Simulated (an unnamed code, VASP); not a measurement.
# Cross-check of CrAgSe2 between VASP and the unnamed code, part 3 of 3

Aim: how closely do two programs agree when they are given the same cell, functional and k mesh?  The cell comes out of the VASP series on this material, whose earlier steps may have relaxed, scaled or displaced it; both programs get it as it stands.

VASP 6.6.1 and the unnamed code.

So far: The structure; VASP: single point, r2SCAN with rVV10.

In doubt: warnings of the run leave room for a lower electronic state, so energies may not be the lowest and differences between runs may mislead.

### 3. The unnamed code: single point, r2SCAN with rVV10

Level of this step: the unnamed code beside VASP: Kohn-Sham DFT, plane waves, r2SCAN with rVV10 (unnamed code).

The unnamed code runs on its default PAW (the set named soft_2) files.

The same cell, functional, mesh and smearing now go to the unnamed code, which takes its cutoff from its data sets.

The input, input.yaml:

```yaml
crystal:
  lattice:
    - [1.841, 1.0629018456, 7.0766666667]
    - [-1.841, 1.0629018456, 7.0766666667]
    - [0.0, -4.2516073824, 14.1533333334]
  atoms:
    - { symbol: Cr, position: [0.0, 0.0, 0.0], spin: 3.0 }
    - { symbol: Cr, position: [0.0, 0.0, 0.5], spin: -3.0 }
    - { symbol: Ag, position: [0.148, 0.148, 0.074] }
    - { symbol: Ag, position: [0.148, 0.148, 0.574] }
    - { symbol: Se, position: [0.264, 0.264, 0.132] }
    - { symbol: Se, position: [0.264, 0.264, 0.632] }
    - { symbol: Se, position: [0.725, 0.725, 0.3625] }
    - { symbol: Se, position: [0.725, 0.725, 0.8625] }
hamiltonian:
  xc: r2scan
  pseudopotentials: { kind: paw }
  dispersion: rvv10
magnetization:
  spin_polarized: true
kpoints:
  mp_grid: { grid: [7, 7, 4] }
scf:
  occupations: { method: gaussian, width: 0.05 }
  n_extra_bands: 11
output:
  forces: true
  stress: true
  eigenvalues: true
```

Started as:

```sh
$ dft run input.yaml --threads 4 --pin off --max-ram 9216MiB --backend cpu --events-out ev --progress --plain --runs-dir out
```

Numbers of over 12 decimals in the logs are rounded to 6 here.

The log of the run:

```text
basis.fft_grid_basis auto: the FFT boxes are laid along the combinations [[1, -1, 0], [0, 1, 0], [-1, -1, 1]] of the cell's own vectors, 3.682, 7.389 and 6.377 Å long. The dense box has 32×64×54 points. Along the cell's own vectors, as sized, it would have 64×64×125, 4.63 times as many. Of the 2 symmetry operations that the crystal satisfies within crystal.symmetry.tolerance (time reversal apart; of a slab, those tha [...]
scf.n_extra_bands = 11 over 65 filled bands (N_el = 130.0): the run solves 76 bands
Engine: dft, aarch64-unknown-linux-gnu
Pseudopotentials: kind: paw
Pseudopotential: Cr, paw, valence charge 14, recommended cutoff 500 eV (meta_gga), Cr.paw
Pseudopotential: Ag, paw, valence charge 19, recommended cutoff 500 eV (meta_gga), Ag.paw
Pseudopotential: Se, paw, valence charge 16, recommended cutoff 500 eV (meta_gga), Se.paw
Functional definition: r2SCAN+rVV10
  parameter k0 = 0.174
  parameter k1 = 0.065
  parameter a1 = 4.9479
  exchange = r2scan_x(k0 = k0, k1 = k1, a1 = a1)
  correlation = r2scan_c + rvv10(11.95, 0.0093)
Crystal: 8 atoms, lattice volume = 166.172 Å³
Basis set: ecut = 500 eV, 4247 PW (Γ), FFT grids on a1−a2, a2, −a1−a2+a3, exchange–correlation on 128×256×216 points (64 copies of the dense FFT grid, shifted against one another)
Bands: 76, of which v1, the nominal top of the filled ones, is band 65 counted from 1 (64 counted from 0)
Symmetry: 2 space group operations
Space group: Cm (ITA 8), of the structure as read, at distance tolerance 5.5e-5 Å
Magnetic group: BNS 8.35 (UNI 42), of the structure as read, at distance tolerance 5.5e-5 Å
k-points: 60 of 196 (time reversal used)
Non-local potential: Cr, projectors of the file, l = 0: 3, l = 1: 2, l = 2: 3, l = 3: 1
Non-local potential: Ag, projectors of the file, l = 0: 3, l = 1: 2, l = 2: 2, l = 3: 1
Non-local potential: Se, projectors of the file, l = 0: 2, l = 1: 2, l = 2: 3, l = 3: 1
PAW form: soft (Blöchl's): semilocal exchange-correlation on the pseudo side does not see the compensation charge
rVV10 density: all electrons in the spheres
PAW frozen core: Cr, regenerated for the run's functional (the file was generated under x = pbe(κ = 0.804, μ = 0.219515), c = pbe(β = 0.066725))
PAW frozen core: Ag, regenerated for the run's functional (the file was generated under x = pbe(κ = 0.804, μ = 0.219515), c = pbe(β = 0.066725))
PAW frozen core: Se, regenerated for the run's functional (the file was generated under x = pbe(κ = 0.804, μ = 0.219515), c = pbe(β = 0.066725))
PAW one-centre angular grid: Cr, 590 points (default); XC on 160 Gauss nodes
PAW one-centre angular grid: Ag, 590 points (default); XC on 160 Gauss nodes
PAW one-centre angular grid: Se, 590 points (default); XC on 160 Gauss nodes
Initial density: superposition of atomic densities (chi_scale 0.1, normalization cell, long waves kept (reshape's long-wave potential 0.12 eV rms))
Starting moments: Σ|m| = 6 μB on 2 of 8 sites
Starting magnetic order: antiferromagnet; a translation exchanges its spin sublattices: spin-degenerate at every k-point
Initial wavefunctions: pseudopotential atomic-orbital guess
Functional: x = r2scan, c = r2scan + rvv10(b = 11.95, C = 0.0093); τ floored in thin density (d = 2e-4 eV/Å³)
SCF iter   1: F=—  HF=-43880.027380 eV  |F-HF|=—  |Δ(HF+E_count)|=         —  Δρ=3.13e-2 (↑3.13e-2 ↓3.13e-2)  dr2=8.73e0  dr2_τ=4.13e-2  dr2_m=7.65e-1  M=0.000 μB ∫|m|=6.659 μB  β_m=0.30  ethr=3.10e-3  ⟨swp⟩=5.5  Hψ=14030  notcnv=0  defer=23
Mixer restart at iter 1: flushing history
preconditioner: auto → Resta (q_TF=auto, 2.619 Å⁻¹)  ε∞=10.0  [insulator: Δε(μ)=0.202 eV  Ē_g=7.323 eV  σ=0.050 eV  W_gap=1.00  n_scr=50 (ndim 8)  ℏωp=21.9 eV  f_vac=0.044  D(μ)=0.01/eV (n_scr^D=0)  ε∞_Penn≈10.0]
spin=Collinear: Resta preconditioning applied to the charge; magnetization (m = ρ↑ − ρ↓) channel mixes plain (no charge-response kernel on spin).
SCF iter   2: F=—  HF=-43879.684737 eV  |F-HF|=—  |Δ(HF+E_count)|=   3.43e-1  Δρ=2.02e-2 (↑2.02e-2 ↓2.02e-2)  dr2=3.32e0  dr2_τ=1.45e-2  dr2_m=3.50e-1  M=0.000 μB ∫|m|=6.660 μB  β_m=0.30  ethr=3.10e-3  ⟨swp⟩=2.0  Hψ=5748  notcnv=0  defer=195  κ⁻¹=1.0e0(r=1)
SCF iter   3: F=—  HF=-43879.465328 eV  |F-HF|=—  |Δ(HF+E_count)|=   2.19e-1  Δρ=1.06e-2 (↑1.06e-2 ↓1.06e-2)  dr2=7.12e-1  dr2_τ=5.02e-3  dr2_m=6.47e-2  M=0.000 μB ∫|m|=6.698 μB  β_m=0.30  ethr=2.56e-3  ⟨swp⟩=2.0  Hψ=5185  notcnv=0  defer=195  κ⁻¹=3.3e-2(r=2)
SCF iter   4: F=—  HF=-43879.614840 eV  |F-HF|=—  |Δ(HF+E_count)|=   1.50e-1  Δρ=3.41e-3 (↑3.41e-3 ↓3.41e-3)  dr2=1.03e-1  dr2_τ=3.68e-4  dr2_m=7.19e-4  M=0.000 μB ∫|m|=6.755 μB  β_m=0.30  ethr=5.48e-4  ⟨swp⟩=2.5  Hψ=7957  notcnv=0  defer=164  κ⁻¹=3.3e-3(r=3)
SCF iter   5: F=—  HF=-43879.644463 eV  |F-HF|=—  |Δ(HF+E_count)|=         —  Δρ=1.80e-3 (↑1.80e-3 ↓1.80e-3)  dr2=2.41e-2  dr2_τ=2.37e-4  dr2_m=9.03e-4  M=0.000 μB ∫|m|=6.755 μB  β_m=0.30  ethr=7.95e-5  ⟨swp⟩=2.0  Hψ=5742  notcnv=0  defer=164
Mixer restart at iter 5: flushing history
SCF iter   6: F=—  HF=-43879.639962 eV  |F-HF|=—  |Δ(HF+E_count)|=   4.50e-3  Δρ=1.40e-3 (↑1.40e-3 ↓1.40e-3)  dr2=1.64e-2  dr2_τ=1.11e-4  dr2_m=4.04e-4  M=0.000 μB ∫|m|=6.749 μB  β_m=0.30  ethr=1.86e-5  ⟨swp⟩=2.0  Hψ=5282  notcnv=0  defer=164  κ⁻¹=1.0e0(r=1)
SCF iter   7: F=—  HF=-43879.636764 eV  |F-HF|=—  |Δ(HF+E_count)|=   3.20e-3  Δρ=3.50e-4 (↑3.50e-4 ↓3.50e-4)  dr2=7.63e-4  dr2_τ=1.33e-5  dr2_m=4.30e-5  M=0.000 μB ∫|m|=6.731 μB  β_m=0.30  ethr=1.26e-5  ⟨swp⟩=2.0  Hψ=8836  notcnv=0  defer=164  κ⁻¹=5.8e-3(r=2)
SCF iter   8: F=—  HF=-43879.636326 eV  |F-HF|=—  |Δ(HF+E_count)|=   4.37e-4  Δρ=3.56e-4 (↑3.56e-4 ↓3.56e-4)  dr2=1.22e-3  dr2_τ=6.65e-6  dr2_m=1.05e-5  M=0.000 μB ∫|m|=6.737 μB  β_m=0.30  ethr=5.87e-7  ⟨swp⟩=2.0  Hψ=8846  notcnv=0  defer=164  κ⁻¹=5.0e-4(r=3)
SCF iter   9: F=—  HF=-43879.636106 eV  |F-HF|=—  |Δ(HF+E_count)|=   2.20e-4  Δρ=4.67e-4 (↑4.67e-4 ↓4.67e-4)  dr2=1.91e-3  dr2_τ=1.17e-5  dr2_m=2.45e-5  M=0.000 μB ∫|m|=6.738 μB  β_m=0.30  ethr=5.87e-7  ⟨swp⟩=1.9  Hψ=4660  notcnv=0  defer=164  κ⁻¹=3.8e-4(r=4)
SCF iter  10: F=—  HF=-43879.636668 eV  |F-HF|=—  |Δ(HF+E_count)|=   5.62e-4  Δρ=9.02e-5 (↑9.02e-5 ↓9.02e-5)  dr2=6.97e-5  dr2_τ=5.40e-7  dr2_m=3.30e-6  M=0.000 μB ∫|m|=6.737 μB  β_m=0.30  ethr=5.87e-7  ⟨swp⟩=2.0  Hψ=6660  notcnv=0  defer=164  κ⁻¹=1.6e-5(r=5)
SCF iter  11: F=—  HF=-43879.636772 eV  |F-HF|=—  |Δ(HF+E_count)|=   1.03e-4  Δρ=7.69e-5 (↑7.69e-5 ↓7.69e-5)  dr2=5.97e-5  dr2_τ=2.56e-7  dr2_m=1.30e-6  M=0.000 μB ∫|m|=6.737 μB  β_m=0.30  ethr=5.36e-8  ⟨swp⟩=2.0  Hψ=6756  notcnv=0  defer=164  κ⁻¹=4.5e-6(r=6)
SCF iter  12: F=—  HF=-43879.636764 eV  |F-HF|=—  |Δ(HF+E_count)|=   7.35e-6  Δρ=3.96e-5 (↑3.96e-5 ↓3.96e-5)  dr2=1.09e-5  dr2_τ=9.43e-8  dr2_m=9.29e-8  M=0.000 μB ∫|m|=6.736 μB  β_m=0.30  ethr=4.59e-8  ⟨swp⟩=2.0  Hψ=8340  notcnv=0  defer=164  κ⁻¹=3.5e-6(r=7)
SCF iter  13: F=—  HF=-43879.636767 eV  |F-HF|=—  |Δ(HF+E_count)|=   2.30e-6  Δρ=2.15e-5 (↑2.15e-5 ↓2.15e-5)  dr2=3.77e-6  dr2_τ=3.06e-8  dr2_m=1.75e-8  M=0.000 μB ∫|m|=6.736 μB  β_m=0.30  ethr=8.41e-9  ⟨swp⟩=2.0  Hψ=4849  notcnv=0  defer=163  κ⁻¹=3.2e-6(r=8)
SCF iter  14: F=—  HF=-43879.636767 eV  |F-HF|=—  |Δ(HF+E_count)|=   1.02e-8  Δρ=5.96e-6 (↑5.96e-6 ↓5.96e-6)  dr2=3.17e-7  dr2_τ=1.52e-9  dr2_m=1.18e-9  M=0.000 μB ∫|m|=6.736 μB  β_m=0.30  ethr=2.90e-9  ⟨swp⟩=2.0  Hψ=5430  notcnv=0  defer=163  κ⁻¹=1.5e-6(r=8)
SCF iter  15: F=-43879.636767 eV  HF=-43879.636767 eV  |F-HF|=6.37e-9  |Δ(HF+E_count)|=   1.71e-8  Δρ=2.17e-6 (↑2.17e-6 ↓2.17e-6)  dr2=2.61e-8  dr2_τ=3.38e-10  dr2_m=5.10e-10  M=0.000 μB ∫|m|=6.736 μB  ethr=7.69e-11  ⟨swp⟩=8.8  Hψ=17864  notcnv=0
SCF 1 converged in 15 iterations: F = -43879.636767 eV  dr2 = 2.61e-8
  greatest PAW one-centre occupation: 1.002 electrons in one spin orbital (limit 2), on the Ag atom at site 3 (counted from 0), in its partial waves of l = 1
WARN: an SCF from ferromagnetic starting moments (-3.00, -3.00, 0.00, 0.00, 0.00, 0.00, 0.00, 0.00 Bohr magnetons, atom by atom) was not made, by what the run has read of turns of its moments that order reads lower: the deck asks for what bars it, or types moments that do (magnetization.spin_polarized, in the input reference, names some of the keys), or the run goes by scf.lower_state_search: light, the default, which as a rule tries one only behind a close that has lost an order of both signs, or on which an open d or half-filled 4f shell of a PAW file has lost a moment that was set nearer to Hund's than to what is left; [rest of the remark cut]
this state was not tested for a lower state beside it, because the mixer in use, unlike msr1, does not test its closes by its own steps (another_mixer; see scf.mixing.algorithm and scf.lower_state_search)
SCF converged after 15 iterations
Magnetization: 0.0000 μB (65.0000 up, 65.0000 down)
Absolute magnetization: 6.7440 μB (∫|ρ↑−ρ↓|, with the PAW one-centre terms)
Spin contamination: 3.1303 ħ² per cell (⟨S²⟩ above its minimum at these occupations)
Per-site moments (μB) at R_I (Å): [(2.774600, 1.014844), (-2.774600, 1.014844), (0.00347428, 1.015856), (-0.00347428, 1.015856), (-0.029304, 1.015856), (0.029304, 1.015856), (0.017423, 1.014844), (-0.017423, 1.014844)]
Free energy (F): -43879.636767 eV
Harris-Foulkes:  -43879.636767 eV  (|F-HF|=6.37e-9)
Internal energy: -43879.636767 eV  (E = F + TS)
E sigma→0 (E₀):  -43879.636767 eV
Fermi energy:    11.124014 eV
--- Per-component energies (eV) ---
  E_band       = -2698.675458
  E_kinetic    = 2218.385491
  E_local      = -18518.184555  (includes V_loc(G=0)·N_el)
  E_nonlocal   = -2048.564934
  E_hartree    = 8721.090405
  E_xc         = -1012.305469
  E_vxc        = -1340.943077  (∫ρ·V_xc dr)
  E_paw        = -17960.196619  (= ΣΔE_a)
  E_vpaw       = -534.540767  (= ΣTr[D̂ρ^β])
  E_aug_tail   = -0.000488  (compensation charges beyond the density's cutoff)
  E_vtau       = 82.996365  (kinetic-family band-sum trace: ∫τ·v_τ [+ j·A + Jᵃ·Aᵃ] dr)
  E_ewald      = -15271.238241
  E_core_change = -8.622357  (= ΣΔE_core)
  E_smearing   = -0.000000  (= −TS)
  E_closure    = 0.000000  (closes the sum)
  Σ components = -43879.636767   (vs F -43879.636767, Δ=0.00e0)
--- Forces (eV/Å), atoms counted from 1 ---
  atom   1  Cr     0.00000000     0.03373781    -1.86778005
  atom   2  Cr     0.00000000     0.03373781    -1.86778005
  atom   3  Ag     0.00000000     0.00885098    -0.41201502
  atom   4  Ag     0.00000000     0.00885098    -0.41201502
  atom   5  Se     0.00000000     0.01450354     0.92591080
  atom   6  Se     0.00000000     0.01450354     0.92591080
  atom   7  Se     0.00000000    -0.05709367     1.35389559
  atom   8  Se     0.00000000    -0.05709367     1.35389559
  max |Σ_I F_I| component: 2.26e-5 eV/Å
--- Stress (GPa, compression-positive) ---
        0.716900       0.000000       0.000000
        0.000000       0.131627      -0.155196
        0.000000      -0.155178       1.279245
  P = ⅓ Tr σ = 0.7093 GPa (7.093 kbar)
--- Band table (eV; the first three rows and the last of 120) ---
  k-point 0 ↑: bands = [... 61 lower, 9.2982, 9.6758, 10.7310, 10.7319, 12.1751, 12.2427, 12.2668, 12.7242, ... 7 higher]
  k-point 1 ↑: bands = [... 61 lower, 9.5507, 9.8773, 10.0096, 10.5321, 11.9528, 12.3816, 12.4748, 12.7946, ... 7 higher]
  k-point 2 ↑: bands = [... 61 lower, 9.7325, 9.9333, 10.1369, 10.3334, 11.5378, 12.4359, 12.6408, 12.7305, ... 7 higher]
  k-point 59 ↓: bands = [... 61 lower, 9.1878, 9.4863, 9.6874, 10.0097, 11.8651, 12.0942, 12.7870, 13.0361, ... 7 higher]
```

The job ended after 1.8 min (4 threads of Arm Neoverse V1, shared host; peak memory 1.8 GiB; 7 min of CPU time).

The run ends at a pressure of 0.71 GPa, with forces up to 1.9 eV/Å.

### 4. Differences

Known differences besides the PAW data sets themselves: VASP keeps PBE cores, the unnamed code makes them for the functional; the data sets hold 130 valence electrons in the unnamed code (default PAW (the set named soft_2) files) and 70 in VASP; the cutoff is 500 eV in the unnamed code and 400 eV in VASP; site moments are counted in spheres of each program's own size. Total energies have different zeros and are not compared.

Both answers:

```
              quantity  unnamed  VASP  difference
        pressure (GPa)    0.71   0.61       +0.10
gap on the k mesh (eV)   0.787  0.757      +0.030
    moment on Cr1 (μB)    2.77   2.94       -0.17
    moment on Cr2 (μB)   -2.77  -2.94       +0.17
```

Forces (eV/Å; atoms numbered as in POSCAR):

```
atom       unnamed x, y, z          VASP x, y, z
 Cr1  0.000, 0.034, -1.868  0.000, 0.034, -1.875
 Cr2  0.000, 0.034, -1.868  0.000, 0.034, -1.875
 Ag3  0.000, 0.009, -0.412  0.000, 0.009, -0.396
 Ag4  0.000, 0.009, -0.412  0.000, 0.009, -0.396
 Se5   0.000, 0.015, 0.926   0.000, 0.015, 0.901
 Se6   0.000, 0.015, 0.926   0.000, 0.015, 0.901
 Se7  0.000, -0.057, 1.354  0.000, -0.059, 1.370
 Se8  0.000, -0.057, 1.354  0.000, -0.059, 1.370
```

The forces differ by 10.0 meV/Å r.m.s., which is 1.4 % of the r.m.s. force of 0.73 eV/Å (both taken over all components). The unnamed code's pressure holds a Pulay correction of 0.04 GPa; VASP's holds none.

### 5. Outcome

```
r.m.s. force difference (single point, r2SCAN with rVV10) : 1.4 % of the r.m.s. force
```

**Reading.** The r.m.s. force difference is 1.4 % of the r.m.s. force (single point, r2SCAN with rVV10), within the 3 % picked in this series as the mark of a large difference. How closely two codes agree says nothing of how well the functional describes the real material.

[Lines on the potential files, build, host, timing and source positions are cut from VASP's logs without a mark.]

[Logs are printed without paths, hosts, clocks, repeated set-up lines and the standing remarks that a program may print on its own settings, such as how far it seeks lower states.]

[Hosts, paths, dates, database ids (printed as entryN), source tags and the programs' standing remarks are cut or masked in the printed files.]
